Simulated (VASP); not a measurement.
# Mg3Zn (Fm-3m) in VASP: a series of runs

Mg3Zn is run at these levels: PBEsol+D4; tasks: single point.

All numbers are computed with VASP 6.6.1; they aren't measurements. Logs are shortened: lines on timing, memory, paths and dates and some standing lists are left out, and cuts for length are marked.

**1. The cell of the first run**

It takes space group Fm-3m (No. 225, cubic). Conventional cell: a = 6.840 Å, b = 6.840 Å, c = 6.840 Å, α = 90.00°, β = 90.00°, γ = 90.00°. Mg (site symmetry m-3m) has 8 Mg at 2.96 Å and 6 Zn at 3.42 Å within 3.9 Å. Mg (site symmetry -43m) has 10 Mg at 2.96 to 3.42 Å and 4 Zn at 2.96 Å within 3.9 Å. Zn (site symmetry m-3m) has 14 Mg at 2.96 to 3.42 Å within 3.9 Å.

**2. Single point, PBEsol+D4**

The input, INCAR:

```
  ALGO = Normal
  EDIFF = 1E-6
  ENCUT = 520
  GGA = PS
  ISIF = 2
  ISMEAR = -1
  IVDW = 13
  LASPH = T
  LCHARG = T
  LELF = T
  LREAL = F
  LVHAR = T
  LWAVE = F
  NBANDS = 17
  NELM = 80
  PREC = Accurate
  SIGMA = 0.1
```

The input, KPOINTS:

```
k-points
0
Gamma
  5 5 5
```

The input, POSCAR:

```
Mg3Zn
1.0
    0.0000000000      3.4197795229      3.4197795229
    3.4197795229      0.0000000000      3.4197795229
    3.4197795229      3.4197795229      0.0000000000
Mg Zn
3 1
Direct
    0.5000000000      0.5000000000      0.5000000000
    0.2500000000      0.2500000000      0.2500000000
    0.7500000000      0.7500000000      0.7500000000
    0.0000000000      0.0000000000      0.0000000000
```

Potentials or basis: VASP PAW PBE potentials, release 64 (Mg, Zn).

On the command line:

```bash
$ cat potpaw_PBE.64/Mg/POTCAR potpaw_PBE.64/Zn/POTCAR > POTCAR
$ mpirun -np 1 vasp_std > vasp.out
```

OUTCAR:

```text
EDIFF = 1E-6
   ENCUT = 520
   GGA = PS
   ISIF = 2
   ISMEAR = -1
   IVDW = 13
   LASPH = T
   LREAL = F
   NELM = 80
   PREC = Accurate

 ion  position               nearest neighbor table
   1  0.500  0.500  0.500-   2 2.96   2 2.96   2 2.96   3 2.96   3 2.96   3 2.96   3 2.96   2 2.96

   2  0.250  0.250  0.250-   4 2.96   4 2.96   4 2.96   1 2.96   1 2.96   1 2.96   4 2.96   1 2.96
                             3 3.42   3 3.42   3 3.42   3 3.42   3 3.42   3 3.42
   3  0.750  0.750  0.750-   1 2.96   1 2.96   1 2.96   4 2.96   4 2.96   4 2.96   4 2.96   1 2.96
                             2 3.42   2 3.42   2 3.42   2 3.42   2 3.42   2 3.42
   4  0.000  0.000  0.000-   3 2.96   3 2.96   3 2.96   2 2.96   2 2.96   2 2.96   3 2.96   2 2.96

  LATTYP: Found a face centered cubic cell.
 ALAT       =     6.8395590458

  Lattice vectors:

 A1 = (   0.0000000000,   3.4197795229,   3.4197795229)
 A2 = (   3.4197795229,   0.0000000000,   3.4197795229)
 A3 = (   3.4197795229,   3.4197795229,   0.0000000000)

Analysis of symmetry for initial positions (statically):
=====================================================================
 Subroutine PRICEL returns:
 Original cell was already a primitive cell.

 Routine SETGRP: Setting up the symmetry group for a
 face centered cubic supercell.

 Subroutine GETGRP returns: Found 48 space group operations
 (whereof 48 operations were pure point group operations)
 out of a pool of 48 trial point group operations.

The static configuration has the point symmetry O_h .

Analysis of symmetry for dynamics (positions and initial velocities):
=====================================================================
 Subroutine PRICEL returns:
 Original cell was already a primitive cell.

 Routine SETGRP: Setting up the symmetry group for a
 face centered cubic supercell.

 Subroutine GETGRP returns: Found 48 space group operations
 (whereof 48 operations were pure point group operations)
 out of a pool of 48 trial point group operations.

The dynamic configuration has the point symmetry O_h .

 Subroutine INISYM returns: Found 48 space group operations
 (whereof 48 operations are pure point group operations),
 and found     1 'primitive' translations

----------------------------------------------------------------------------------------

[... 73 lines left out ...]
   ISTART =      0    job   : 0-new  1-cont  2-samecut
   ICHARG =      2    charge: 1-file 2-atom 10-const
   ISPIN  =      1    spin polarized calculation?
   LNONCOLLINEAR =      F non collinear calculations
   LSORBIT =      F    spin-orbit coupling
   LASPH  =      T    aspherical Exc in radial PAW
   ENCUT  =  520.0 eV  38.22 Ry    6.18 a.u.   8.99  8.99  8.99*2*pi/ulx,y,z
   NELM   =     80;   NELMIN=  2; NELMDL= -5     # of ELM steps
   EDIFF  = 0.1E-05   stopping-criterion for ELM
   LREAL  =      F    real-space projection
[... 7 lines left out ...]
   TEBEG  =    0.0;   TEEND  =   0.0 temperature during run
   PSTRESS=    0.0 pullay stress
   NELECT =      18.0000    total number of electrons
   NUPDOWN=      -1.0000    fix difference up-down
   EMIN   =  10.00;   EMAX   =-10.00  energy-range for DOS
   EFERMI =   0.00;   METHOD = LEGACY
   ISMEAR =    -1;   SIGMA  =   0.10  broadening in eV -4-tet -1-fermi 0-gaus
   EFERMI_NEDOS =   21; number of points for ismear=-14 and -15
   IALGO  =     38    algorithm
   IMIX   =      4    mixing-type and parameters
     AMIX     =   0.40;   BMIX     =  1.00
     AMIX_MAG =   1.60;   BMIX_MAG =  1.00
  volume/ion in A,a.u.               =      20.00       134.95
  Fermi-wavevector in a.u.,A,eV,Ry     =   0.995767  1.881726 13.490872  0.991551
  Thomas-Fermi vector in A             =   2.127809
   LORBIT       =      0    0 simple, 1 ext, 2 COOP (PROOUT), +10 PAW based schemes
   GGA     = PS    functional components
   LHFCALC =     F    Hartree Fock is set to
   AEXX    =    0.0000 exact exchange contribution
   IVDW    =    13    specifies the selected vdW correction
   LEPSILON=     F    determine dielectric tensor
   LRPA    =     F    only Hartree local field effects (RPA)
 non-spin polarized calculation
  energy-cutoff  :      520.00
  volume of cell :       79.99
 maximum number of plane-waves:      2182
   NGX = 17   NGY = 17   NGZ = 17

 number of electron      18.0000017 magnetization

 Free energy of the ion-electron system (eV)
  ---------------------------------------------------
  ext. energy  EPLUGINS =         0.00000000
  ---------------------------------------------------
  free energy    TOTEN  =        -6.69366300 eV

  energy without entropy =       -6.64550388  energy(sigma->0) =       -6.66958344

 E-fermi :   2.8880     XC(G=0):  -9.3136

 val. band max:        2.7465607033   @ k =   0.4000   0.2000   0.0000
 cond. band min:       3.0613996292   @ k =  -0.4000   0.2000   0.0000
 fundamental gap:      0.3148389259
 Fermi energy:         2.8879888612

 k-point     1 :       0.0000    0.0000    0.0000
  band No.  band energies     occupation
      1      -4.9880      2.00000
      2      -4.3197      2.00000
      3      -4.3197      2.00000
      4      -4.3197      2.00000
      5      -4.2645      2.00000
      6      -4.2645      2.00000
[... 177 lines left out ...]
      4      -4.2785      2.00000
      5      -4.2596      2.00000
      6      -2.4834      2.00000
[... 9 lines left out ...]
     16       9.7097      0.00000
     17      11.0958      0.00000

------------------------ aborting loop because EDIFF is reached ----------------------------------------

  DFT-D4 for vdW energy calculation

  Edisp (eV):   -0.32613

  FORCE on cell =-STRESS in cart. coord.  units (eV):
  Direction    XX          YY          ZZ          XY          YZ          ZX
  --------------------------------------------------------------------------------------
  -------------------------------------------------------------------------------------
  Total      -0.08335    -0.08335    -0.08335     0.00000     0.00000     0.00000
  in kB      -1.66955    -1.66955    -1.66955     0.00000     0.00000     0.00000
  external pressure =       -1.67 kB  Pullay stress =        0.00 kB

 VOLUME and BASIS-vectors are now :
 -----------------------------------------------------------------------------
  energy-cutoff  :      520.00
  volume of cell :       79.99
      direct lattice vectors                 reciprocal lattice vectors
     0.000000000  3.419779523  3.419779523    -0.146208256  0.146208256  0.146208256
     3.419779523  0.000000000  3.419779523     0.146208256 -0.146208256  0.146208256
     3.419779523  3.419779523  0.000000000     0.146208256  0.146208256 -0.146208256

 POSITION                                       TOTAL-FORCE (eV/Angst)
 -----------------------------------------------------------------------------------
      3.41978      3.41978      3.41978         0.000000      0.000000      0.000000
      1.70989      1.70989      1.70989        -0.000000     -0.000000      0.000000
      5.12967      5.12967      5.12967         0.000000      0.000000     -0.000000
      0.00000      0.00000      0.00000         0.000000      0.000000      0.000000
 -----------------------------------------------------------------------------------
    total drift:                               -0.000000      0.000000      0.000000

  FREE ENERGIE OF THE ION-ELECTRON SYSTEM (eV)
  ---------------------------------------------------
  free  energy   TOTEN  =        -7.0197917996 eV

  energy  without entropy=       -6.9716326806  energy(sigma->0) =       -6.99571224
```

stdout:

```text
POSCAR found type information on POSCAR MgZn
 POSCAR found :  2 types and       4 ions
 scaLAPACK will be used
 -----------------------------------------------------------------------------
|                                                                             |
|                                                                             |
|     You enforced a specific xc type in the INCAR file but a different       |
|     I HOPE YOU KNOW WHAT YOU ARE DOING!                                     |
|                                                                             |
 -----------------------------------------------------------------------------

 LDA part: xc-table for (Slater+PW92), standard interpolation
 POSCAR, INCAR and KPOINTS ok, starting setup
 FFT: planning ... GRIDC
 FFT: planning ... GRID_SOFT
 FFT: planning ... GRID
 WAVECAR not read
 entering main loop
```

It took 15 s on 1 thread of Intel Xeon Platinum 8488C (Sapphire Rapids), shared host; peak memory 0.2 GiB.

Results:

```
Free energy                : -7.0198 eV
Pressure                   : -0.2 GPa
Band gap on the k mesh     : zero (bands 9 and 10 overlap by 2.27 eV)
Dispersion energy per atom : -0.082 eV
```

Caveat: the PAW data sets were made with another functional, which shifts forces and pressure a little.

**3. Single point, PBEsol+D4**

This run uses another cell than the first one, of 20.24 Å³/atom.

The input, INCAR:

```
ALGO = Normal
EDIFF = 1E-7
ENCUT = 520
GGA = PS
ISIF = 2
ISMEAR = -1
IVDW = 13
LASPH = T
LCHARG = F
LREAL = F
LWAVE = F
NBANDS = 17
NELM = 80
PREC = Accurate
SIGMA = 0.1
```

KPOINTS is that of step 2.

The input, POSCAR:

```
Mg3Zn
1.0
    0.0000000000      3.4337110000      3.4337110000
    3.4337110000      0.0000000000      3.4337110000
    3.4337110000      3.4337110000      0.0000000000
Mg Zn
3 1
Direct
    0.5000000000      0.5000000000      0.5000000000
    0.2500000000      0.2500000000      0.2500000000
    0.7500000000      0.7500000000      0.7500000000
    0.0000000000      0.0000000000      0.0000000000
```

Potentials or basis: VASP PAW PBE potentials, release 64 (Mg, Zn).

On the command line:

```bash
$ cat potpaw_PBE.64/Mg/POTCAR potpaw_PBE.64/Zn/POTCAR > POTCAR
$ mpirun -np 1 vasp_std > vasp.out
```

Run time: 16 s. Hardware: 1 thread of Intel Xeon Platinum 8488C (Sapphire Rapids), shared host; peak memory 0.2 GiB.

It converged, with:

```yaml
Free_energy: -7.0112 eV
Pressure: -1.7 GPa
Band_gap_on_the_k_mesh: zero (bands 9 and 10 overlap by 2.29 eV)
Dispersion_energy_per_atom: -0.081 eV
```

Levels at points of the mesh, in eV from the Fermi level:
```csv
k point,band 5,band 6,band 7,band 8,band 9,band 10,band 11,band 12,band 13,band 14
"(0.00, 0.00, 0.00)",-7.13,-7.13,1.02,1.02,1.02,1.81,1.84,1.84,1.84,3.93
```

Caveat: the PAW data sets were made with another functional, which shifts forces and pressure a little.
